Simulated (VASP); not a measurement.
BaHg:

```
Ba Hg
1.0
     4.17876    0.00000    0.00000
     0.00000    4.17876    0.00000
     0.00000    0.00000    4.17876
Ba Hg
1 1
Direct
  0.00000 0.00000 0.00000
  0.50000 0.50000 0.50000
```

```yaml
Program: VASP 6.6.1
Task: relaxation of cell and atoms
Functional: LDA
Potentials_or_basis: VASP PAW LDA potentials, release 64 (Ba_sv, Hg_sv_GW)
Cutoff: 550 eV
k_mesh: 5 × 5 × 5
Occupations: fermi-dirac, width 0.1 eV
Spin: no spin polarisation
```

At the start: pressure -2.5 GPa; volume 36.48 Å³/atom.

**Question.** Where does the relaxation end?

**Answer.** Over 3 steps the energy falls by 27.4 meV/atom and the volume is 33.31 Å³/atom (-8.7 %); space group Pm-3m (No. 221, to 0.1 Å) before and after.

Step by step:
```csv
step,energy change (eV),largest force (eV/Å),pressure (GPa),volume (Å³)
1,0.0000,0.0000,-2.54,72.97
2,-0.0545,0.0000,-0.21,67.02
3,-0.0548,0.0000,-0.01,66.61
```

Final structure:
```
CELL_PARAMETERS angstrom
4.05367 0.00000 0.00000
0.00000 4.05367 0.00000
0.00000 0.00000 4.05367
ATOMIC_POSITIONS crystal
Ba 0.00000 0.00000 0.00000
Hg 0.50000 0.50000 0.50000
```

The LDA cell relaxation behind this (2 atoms in its input) took 13 s of wall time on one MPI rank of Intel Xeon 6975P-C (Granite Rapids). Launch command: `mpirun -np 1 vasp_std > vasp.out`. The host was shared, so the time is rough.
